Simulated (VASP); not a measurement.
# ReB2 (P6_3/mmc) in VASP: further runs

ReB2 is run at these levels: PBEsol+D3(BJ); tasks: single point, relaxation of cell and atoms.

All numbers are computed with VASP 6.6.1; they aren't measurements. Logs are shortened: lines on timing, memory, paths and dates and some standing lists are left out, and cuts for length are marked.

### Step 1. The cell of the first run

The structure is hexagonal, space group P6_3/mmc (No. 194). Conventional cell: a = 2.530 Å, b = 2.530 Å, c = 6.818 Å, α = 90.00°, β = 90.00°, γ = 120.00°. Within 2.7 Å of Re (site symmetry -6m2) lie 8 B at 2.02 Å and 6 Re at 2.53 Å. B (site symmetry 3m) has 3 B at 1.59 Å and 4 Re at 2.02 Å within 2.1 Å.

### Step 2. Single point, PBEsol+D3(BJ)

Contents of INCAR:

```
SYSTEM = ReB2
ALGO = Normal
EDIFF = 1E-6
ENCUT = 520
GGA = PS
ISIF = 2
ISMEAR = 0
IVDW = 12
LASPH = .True.
LCHARG = .True.
LELF = .True.
LREAL = .False.
LVHAR = .True.
LWAVE = .False.
NBANDS = 22
NELM = 100
PREC = Accurate
SIGMA = 0.1
```

Contents of KPOINTS:

```
k-points
0
Gamma
  18 18 6
  0 0 0
```

Contents of POSCAR:

```
ReB2
1.0
    2.5300912947      0.0000000000      0.0000000000
   -1.2650456474      2.1911233351      0.0000000000
    0.0000000000      0.0000000000      6.8183985116
Re B
2 4
Direct
    0.3333333333      0.6666666667      0.2500000000
    0.6666666667      0.3333333333      0.7500000000
    0.3333333333      0.6666666667      0.5460500735
    0.6666666667      0.3333333333      0.0460500735
    0.3333333333      0.6666666667      0.9539499265
    0.6666666667      0.3333333333      0.4539499265
```

Potentials or basis: VASP PAW PBE potentials, release 64 (Re, B).

Run with:

```bash
$ cat potpaw_PBE.64/Re/POTCAR potpaw_PBE.64/B/POTCAR > POTCAR
$ mpirun -np 1 vasp_std > vasp.out
```

OUTCAR:

```text
SYSTEM = ReB2
   EDIFF = 1E-6
   ENCUT = 520
   GGA = PS
   ISIF = 2
   ISMEAR = 0
   IVDW = 12
   LASPH = .True.
   LREAL = .False.
   NELM = 100
   PREC = Accurate
 IVDW          = 12

 ion  position               nearest neighbor table
   1  0.333  0.667  0.250-   4 2.02   6 2.02   4 2.02   6 2.02   4 2.02   6 2.02   5 2.02   3 2.02

   2  0.667  0.333  0.750-   3 2.02   5 2.02   3 2.02   5 2.02   3 2.02   5 2.02   4 2.02   6 2.02

   3  0.333  0.667  0.546-   6 1.59   6 1.59   6 1.59   2 2.02   2 2.02   2 2.02   1 2.02
   4  0.667  0.333  0.046-   5 1.59   5 1.59   5 1.59   1 2.02   1 2.02   1 2.02   2 2.02
   5  0.333  0.667  0.954-   4 1.59   4 1.59   4 1.59   2 2.02   2 2.02   2 2.02   1 2.02
   6  0.667  0.333  0.454-   3 1.59   3 1.59   3 1.59   1 2.02   1 2.02   1 2.02   2 2.02

  LATTYP: Found a hexagonal cell.
 ALAT       =     2.5300912947
 C/A-ratio  =     2.6949219287

  Lattice vectors:

 A1 = (   2.5300912947,   0.0000000000,   0.0000000000)
 A2 = (  -1.2650456474,   2.1911233351,   0.0000000000)
 A3 = (   0.0000000000,   0.0000000000,   6.8183985116)

Analysis of symmetry for initial positions (statically):
=====================================================================
 Subroutine PRICEL returns:
 Original cell was already a primitive cell.

 Routine SETGRP: Setting up the symmetry group for a
 hexagonal supercell.

 Subroutine GETGRP returns: Found 24 space group operations
 (whereof 12 operations were pure point group operations)
 out of a pool of 24 trial point group operations.

The static configuration has the point symmetry D_3d.
 The point group associated with its full space group is D_6h.

Analysis of symmetry for dynamics (positions and initial velocities):
=====================================================================
 Subroutine PRICEL returns:
 Original cell was already a primitive cell.

 Routine SETGRP: Setting up the symmetry group for a
 hexagonal supercell.

 Subroutine GETGRP returns: Found 24 space group operations
 (whereof 12 operations were pure point group operations)
 out of a pool of 24 trial point group operations.

The dynamic configuration has the point symmetry D_3d.
 The point group associated with its full space group is D_6h.

 Subroutine INISYM returns: Found 24 space group operations
 (whereof 12 operations are pure point group operations),
 and found     1 'primitive' translations

[... 102 lines left out ...]
   EDIFF  = 0.1E-05   stopping-criterion for ELM
   LREAL  =      F    real-space projection
   EDIFFG = 0.1E-04   stopping-criterion for IOM
   NSW    =      0    number of steps for IOM
   IBRION =     -1    ionic relax: 0-MD 1-quasi-New 2-CG
   NFREE  =      0    steps in history (QN), initial steepest desc. (CG)
   ISIF   =      2    stress and relaxation
   ISYM   =      2    0-nonsym 1-usesym 2-fastsym
   POTIM  = 0.5000    time-step for ionic-motion
   TEBEG  =    0.0;   TEEND  =   0.0 temperature during run
   PSTRESS=    0.0 pullay stress
   NELECT =      26.0000    total number of electrons
   NUPDOWN=      -1.0000    fix difference up-down
   EMIN   =  10.00;   EMAX   =-10.00  energy-range for DOS
   EFERMI =   0.00;   METHOD = LEGACY
   ISMEAR =     0;   SIGMA  =   0.10  broadening in eV -4-tet -1-fermi 0-gaus
   EFERMI_NEDOS =   21; number of points for ismear=-14 and -15
   IALGO  =     38    algorithm
   IMIX   =      4    mixing-type and parameters
     AMIX     =   0.40;   BMIX     =  1.00
     AMIX_MAG =   1.60;   BMIX_MAG =  1.00
  volume/ion in A,a.u.               =       6.30        42.51
  Fermi-wavevector in a.u.,A,eV,Ry     =   1.445121  2.730882 28.414054  2.088374
  Thomas-Fermi vector in A             =   2.563339
   LORBIT       =      0    0 simple, 1 ext, 2 COOP (PROOUT), +10 PAW based schemes
   GGA     = PS    functional components
   LHFCALC =     F    Hartree Fock is set to
   AEXX    =    0.0000 exact exchange contribution
   IVDW    =    12    specifies the selected vdW correction
   LEPSILON=     F    determine dielectric tensor
   LRPA    =     F    only Hartree local field effects (RPA)
 non-spin polarized calculation
 Gauss-broadening in eV      SIGMA  =   0.10
  energy-cutoff  :      520.00
  volume of cell :       37.80
 maximum number of plane-waves:      1034
 NGX is ok and might be reduce to    20
   NGX =  9   NGY =  9   NGZ = 25

 number of electron      26.0000000 magnetization

 Free energy of the ion-electron system (eV)
  ---------------------------------------------------
  ext. energy  EPLUGINS =         0.00000000
  ---------------------------------------------------
  free energy    TOTEN  =       -47.53687990 eV

  energy without entropy =      -47.53418231  energy(sigma->0) =      -47.53553111

 E-fermi :  12.8427     XC(G=0): -15.0926

 val. band max:       12.8152638056   @ k =   0.1111   0.1111   0.0000
 cond. band min:      12.8539420142   @ k =   0.1111   0.0000   0.1667
 fundamental gap:      0.0386782087
 Fermi energy:        12.8426647806

 k-point     1 :       0.0000    0.0000    0.0000
  band No.  band energies     occupation
      1      -4.8328      2.00000
      2      -1.5299      2.00000
      3       0.1379      2.00000
      4       2.8253      2.00000
      5       6.7597      2.00000
      6       8.6098      2.00000
[... 589 lines left out ...]
     21      23.6970      0.00000
     22      24.2730      0.00000

 [... further k-points ...]

------------------------ aborting loop because EDIFF is reached ----------------------------------------

 Edisp (eV)   -3.00007

 E8    (eV) :    -1.9686

  FORCE on cell =-STRESS in cart. coord.  units (eV):
  Direction    XX          YY          ZZ          XY          YZ          ZX
  --------------------------------------------------------------------------------------
  -------------------------------------------------------------------------------------
  Total      59.50948    59.50948    61.37954    -0.00000     0.00000     0.00000
  in kB    2522.38481  2522.38481  2601.64971    -0.00000     0.00000     0.00000
  external pressure =     2548.81 kB  Pullay stress =        0.00 kB

 VOLUME and BASIS-vectors are now :
 -----------------------------------------------------------------------------
  energy-cutoff  :      520.00
  volume of cell :       37.80
      direct lattice vectors                 reciprocal lattice vectors
     2.530091295  0.000000000  0.000000000     0.395242655  0.228193453  0.000000000
    -1.265045647  2.191123335  0.000000000     0.000000000  0.456386906  0.000000000
     0.000000000  0.000000000  6.818398512     0.000000000  0.000000000  0.146662005

 POSITION                                       TOTAL-FORCE (eV/Angst)
 -----------------------------------------------------------------------------------
     -0.00000      1.46075      1.70460        -0.000000     -0.000000      0.000000
      1.26505      0.73037      5.11380         0.000000      0.000000      0.000000
     -0.00000      1.46075      3.72319         0.000000     -0.000000     -0.231652
      1.26505      0.73037      0.31399        -0.000000      0.000000     -0.231652
     -0.00000      1.46075      6.50441         0.000000     -0.000000      0.231652
      1.26505      0.73037      3.09521        -0.000000      0.000000      0.231652
 -----------------------------------------------------------------------------------
    total drift:                                0.000000     -0.000000      0.000000

  FREE ENERGIE OF THE ION-ELECTRON SYSTEM (eV)
  ---------------------------------------------------
  free  energy   TOTEN  =       -50.5369520499 eV

  energy  without entropy=      -50.5342544580  energy(sigma->0) =      -50.53560325
```

Wall time 64 s (1 thread of Intel Xeon 6975P-C (Granite Rapids), shared host); peak memory 0.25 GiB.

Results:

```yaml
Free_energy: -50.5370 eV
Pressure: 254.9 GPa
Largest_force: 0.232 eV/Å
Band_gap_on_the_k_mesh: zero (bands 13 and 14 overlap by 4.30 eV)
Dispersion_energy_per_atom: -0.500 eV
```

Forces on the atoms (eV/Å):
```
Re   0.000  0.000  0.000
Re   0.000  0.000  0.000
B    0.000  0.000 -0.232
B    0.000  0.000 -0.232
B    0.000  0.000  0.232
B    0.000  0.000  0.232
```

Caveat: the stress differs along the axes, from 252 to 260 GPa; the PAW data sets were made with another functional, which shifts forces and pressure a little; spin-orbit coupling is left out, which moves the levels of the heavy elements.

### Step 3. Relaxation of cell and atoms, PBEsol+D3(BJ), target pressure 241 GPa, at which the enthalpy is minimised

Contents of INCAR:

```
SYSTEM = ReB2
PREC     = Accurate       ! precision mode
ENCUT    = 600            ! plane-wave cutoff, eV
EDIFF    = 1E-6           ! SCF threshold, eV
ISMEAR   = 0              ! smearing method
SIGMA    = 0.1            ! smearing width, eV
LREAL    = .False.        ! projectors in reciprocal space
LASPH    = .True.         ! aspherical terms in the spheres
NELM     = 100            ! most SCF steps
ALGO     = Normal         ! electronic algorithm
ISIF     = 3              ! what is computed and relaxed
LWAVE    = .False.        ! write WAVECAR
LCHARG   = .False.        ! write CHGCAR
GGA      = PS             ! functional
IVDW     = 12             ! dispersion correction
IBRION   = 2              ! ionic algorithm
NSW      = 100            ! ionic steps
EDIFFG   = -0.002         ! ionic threshold
PSTRESS  = 2410.0
```

Contents of KPOINTS:

```
Automatic mesh
0
Gamma
  18 18 6
  0 0 0
```

Contents of POSCAR:

```
ReB2
1.0
    2.5308514090      0.0000000000      0.0000000000
   -1.2654257045      2.1917816134      0.0000000000
    0.0000000000      0.0000000000      6.8161104948
Re B
2 4
Direct
    0.3333333333      0.6666666667      0.2500000000
    0.6666666667      0.3333333333      0.7500000000
    0.3333333333      0.6666666667      0.5460138020
    0.6666666667      0.3333333333      0.0460138020
    0.3333333333      0.6666666667      0.9539861980
    0.6666666667      0.3333333333      0.4539861980
```

Potentials or basis: VASP PAW PBE potentials, release 64 (Re, B).

Run with:

```bash
$ cat potpaw_PBE.64/Re/POTCAR potpaw_PBE.64/B/POTCAR > POTCAR
$ mpirun -np 1 vasp_std > vasp.out
```

Run time: 3.9 min. Hardware: 1 thread of Intel Xeon 6975P-C (Granite Rapids), shared host; peak memory 0.27 GiB.

It converged, with:

* Free energy: -51.1696 eV
* Relaxed volume: 6.37 Å³/atom
* Relaxed cell: a = 2.536 Å, b = 2.536 Å, c = 6.859 Å, α = 90.00°, β = 90.00°, γ = 120.00°
* Space group after relaxing (to 0.1 Å): P6_3/mmc (No. 194)
* Energy change on relaxing (the run minimises the enthalpy): -101.8 meV/atom
* Ionic steps: 12
* Pressure after relaxing: 241.0 GPa
* Band gap on the k mesh: zero (bands 13 and 14 overlap by 4.22 eV)
* Dispersion energy per atom: -0.495 eV

The path:
| step | energy change (eV) | largest force (eV/Å) | pressure (GPa) | volume (Å³) |
| --- | --- | --- | --- | --- |
| 1 | 0.0000 | 0.2125 | 254.63 | 37.81 |
| 2 | -3.8658 | 0.3791 | 166.36 | 40.82 |
| 3 | -0.6797 | 0.0961 | 239.81 | 38.25 |
| 4 | -0.6535 | 0.0993 | 240.37 | 38.23 |
| 5 | -0.5440 | 0.0966 | 241.99 | 38.16 |
| 6 | -0.6082 | 0.0160 | 241.07 | 38.20 |
| 7 | -0.6228 | 0.0261 | 240.78 | 38.21 |
| 8 | -0.6137 | 0.0006 | 240.95 | 38.20 |
| 9 | -0.6133 | 0.0030 | 240.97 | 38.20 |
| 10 | -0.6136 | 0.0003 | 240.96 | 38.20 |
| 11 | -0.6047 | 0.0000 | 241.12 | 38.20 |
| 12 | -0.6111 | 0.0000 | 241.03 | 38.20 |

Final structure:
```xyz
6
Lattice="2.5360 0.0000 0.0000 -1.2680 2.1963 0.0000 0.0000 0.0000 6.8587" Properties=species:S:1:pos:R:3 pbc="T T T"
Re    0.0000    1.4642    1.7147
Re    1.2680    0.7321    5.1440
B     0.0000    1.4642    3.7412
B     1.2680    0.7321    0.3118
B     0.0000    1.4642    6.5469
B     1.2680    0.7321    3.1176
```

Levels at points of the mesh, in eV from the Fermi level:
```
           k point  band 9  band 10  band 11  band 12  band 13  band 14  band 15  band 16  band 17
(0.00, 0.00, 0.00)   -3.65    -3.65    -2.61    -2.61     0.75     0.75     2.83     2.83     3.86
(0.50, 0.00, 0.00)   -4.53    -3.80    -2.65    -1.62    -1.44     5.09     5.30     5.80     6.55
(0.00, 0.00, 0.50)   -3.92    -3.92    -1.21    -1.21    -1.21    -1.21     5.00     5.00     5.00
(0.50, 0.00, 0.50)   -5.19    -5.19    -1.29    -1.29     2.63     2.63     5.35     5.35     5.55
```

Caveat: the cell is relaxed towards a set pressure, so the run minimises the enthalpy, not the energy; the PAW data sets were made with another functional, which shifts forces and pressure a little; spin-orbit coupling is left out, which moves the levels of the heavy elements. Zero-point motion and thermal expansion aren't in these numbers.

### Step 4. Single point, PBEsol+D3(BJ)

Contents of INCAR:

```
PREC = Accurate
ENCUT = 520
EDIFF = 1E-7
ISMEAR = 0
SIGMA = 0.1
LREAL = F
LASPH = T
NELM = 100
ALGO = Normal
ISIF = 2
LWAVE = F
LCHARG = F
GGA = PS
IVDW = 12
NBANDS = 22
```

Contents of KPOINTS:

```
regular mesh
0
Gamma
  9 9 4
```

POSCAR is that of step 3.

Potentials or basis: VASP PAW PBE potentials, release 64 (Re, B).

Run with:

```bash
$ cat potpaw_PBE.64/Re/POTCAR potpaw_PBE.64/B/POTCAR > POTCAR
$ mpirun -np 1 vasp_std > vasp.out
```

OUTCAR:

```text
PREC = Accurate
   ENCUT = 520
   EDIFF = 1E-7
   ISMEAR = 0
   LREAL = F
   LASPH = T
   NELM = 100
   ISIF = 2
   GGA = PS
   IVDW = 12
 IVDW          = 12

 ion  position               nearest neighbor table
   1  0.333  0.667  0.250-   4 2.02   6 2.02   4 2.02   6 2.02   4 2.02   6 2.02   5 2.02   3 2.02

   2  0.667  0.333  0.750-   3 2.02   5 2.02   3 2.02   5 2.02   3 2.02   5 2.02   4 2.02   6 2.02

   3  0.333  0.667  0.546-   6 1.59   6 1.59   6 1.59   2 2.02   2 2.02   2 2.02   1 2.02
   4  0.667  0.333  0.046-   5 1.59   5 1.59   5 1.59   1 2.02   1 2.02   1 2.02   2 2.02
   5  0.333  0.667  0.954-   4 1.59   4 1.59   4 1.59   2 2.02   2 2.02   2 2.02   1 2.02
   6  0.667  0.333  0.454-   3 1.59   3 1.59   3 1.59   1 2.02   1 2.02   1 2.02   2 2.02

  LATTYP: Found a hexagonal cell.
 ALAT       =     2.5308514090
 C/A-ratio  =     2.6932084873

  Lattice vectors:

 A1 = (   2.5308514090,   0.0000000000,   0.0000000000)
 A2 = (  -1.2654257045,   2.1917816134,   0.0000000000)
 A3 = (   0.0000000000,   0.0000000000,   6.8161104948)

Analysis of symmetry for initial positions (statically):
=====================================================================
 Subroutine PRICEL returns:
[... 188 lines left out ...]

 k-point     1 :       0.0000    0.0000    0.0000
  band No.  band energies     occupation
      1      -4.8296      2.00000
      2      -1.5216      2.00000
      3       0.1340      2.00000
      4       2.8208      2.00000
      5       6.7639      2.00000
      6       8.6162      2.00000
[... 589 lines left out ...]
     21      25.2961      0.00000
     22      27.6349      0.00000

 [... further k-points ...]

------------------------ aborting loop because EDIFF is reached ----------------------------------------

 Edisp (eV)   -2.99928

 E8    (eV) :    -1.9681

  FORCE on cell =-STRESS in cart. coord.  units (eV):
  Direction    XX          YY          ZZ          XY          YZ          ZX
  --------------------------------------------------------------------------------------
  -------------------------------------------------------------------------------------
  Total      59.46654    59.46654    61.35418     0.00000     0.00000     0.00000
  in kB    2519.89655  2519.89655  2599.88544     0.00000     0.00000     0.00000
  external pressure =     2546.56 kB  Pullay stress =        0.00 kB

 VOLUME and BASIS-vectors are now :
 -----------------------------------------------------------------------------
  energy-cutoff  :      520.00
  volume of cell :       37.81
      direct lattice vectors                 reciprocal lattice vectors
     2.530851409  0.000000000  0.000000000     0.395123948  0.228124918  0.000000000
    -1.265425704  2.191781613  0.000000000     0.000000000  0.456249835  0.000000000
     0.000000000  0.000000000  6.816110495     0.000000000  0.000000000  0.146711237

 POSITION                                       TOTAL-FORCE (eV/Angst)
 -----------------------------------------------------------------------------------
     -0.00000      1.46119      1.70403        -0.000000     -0.000000     -0.000000
      1.26543      0.73059      5.11208         0.000000      0.000000     -0.000000
     -0.00000      1.46119      3.72169        -0.000000      0.000000     -0.231087
      1.26543      0.73059      0.31364         0.000000     -0.000000     -0.231087
     -0.00000      1.46119      6.50248        -0.000000      0.000000      0.231087
      1.26543      0.73059      3.09442         0.000000     -0.000000      0.231087
 -----------------------------------------------------------------------------------
    total drift:                               -0.000000     -0.000000     -0.000000

  FREE ENERGIE OF THE ION-ELECTRON SYSTEM (eV)
  ---------------------------------------------------
  free  energy   TOTEN  =       -50.5527254561 eV

  energy  without entropy=      -50.5487438017  energy(sigma->0) =      -50.55073463
```

stdout:

```text
POSCAR found type information on POSCAR ReB
 POSCAR found :  2 types and       6 ions
 scaLAPACK will be used
 -----------------------------------------------------------------------------
|                                                                             |
|                                                                             |
|     You enforced a specific xc type in the INCAR file but a different       |
|     I HOPE YOU KNOW WHAT YOU ARE DOING!                                     |
|                                                                             |
 -----------------------------------------------------------------------------

 LDA part: xc-table for (Slater+PW92), standard interpolation
 POSCAR, INCAR and KPOINTS ok, starting setup
 FFT: planning ... GRIDC
 FFT: planning ... GRID_SOFT
 FFT: planning ... GRID
 WAVECAR not read
 entering main loop
```

Wall time 19 s (1 thread of Intel Xeon 6975P-C (Granite Rapids), shared host); peak memory 0.19 GiB.

What came out:

| Item | Value |
| --- | --- |
| Free energy | -50.5527 eV |
| Pressure | 254.7 GPa |
| Largest force | 0.231 eV/Å |
| Band gap on the k mesh | zero (bands 13 and 14 overlap by 4.17 eV) |
| Dispersion energy per atom | -0.500 eV |

Forces on the atoms (eV/Å):
```
Re   0.000  0.000  0.000
Re   0.000  0.000  0.000
B    0.000  0.000 -0.231
B    0.000  0.000 -0.231
B    0.000  0.000  0.231
B    0.000  0.000  0.231
```

Stress tensor (GPa, compression positive):
```
251.99   0.00   0.00
  0.00 251.99   0.00
  0.00   0.00 259.99
```

Caveat: the stress differs along the axes, from 252 to 260 GPa; the PAW data sets were made with another functional, which shifts forces and pressure a little; spin-orbit coupling is left out, which moves the levels of the heavy elements.

### Step 5. The runs side by side

```tsv
task	cell	k mesh	cutoff (eV)	gap on the mesh (eV)	pressure (GPa)	largest force (eV/Å)
single point	a = 2.530, b = 2.530, c = 6.818 Å, angles 90.0, 90.0, 120.0°, 6 atoms	18 × 18 × 6	520	none	254.9	0.23
relaxation of cell and atoms	relaxed to 241 GPa from a = 2.531, b = 2.531, c = 6.816 Å, angles 90.0, 90.0, 120.0°, 6 atoms	18 × 18 × 6	600	none	241.0	-
single point	a = 2.531, b = 2.531, c = 6.816 Å, angles 90.0, 90.0, 120.0°, 6 atoms	9 × 9 × 4	520	none	254.7	0.23
```

Alike in all rows: level PBEsol+D3(BJ); potentials or basis VASP PAW PBE potentials, release 64 (Re, B); no spin polarisation; smearing gaussian 0.1 eV.

Caveats: the PAW data sets were made with another functional, which shifts forces and pressure a little; spin-orbit coupling is left out, which moves the levels of the heavy elements; the stress differs along the axes, from 252 to 260 GPa (at least some runs); the cell is relaxed towards a set pressure, so the run minimises the enthalpy, not the energy (at least some runs).

Absolute energies hang on the potentials; compare differences alone.

The gap in the log of VASP goes by the Fermi energy; the results here count the filled bands.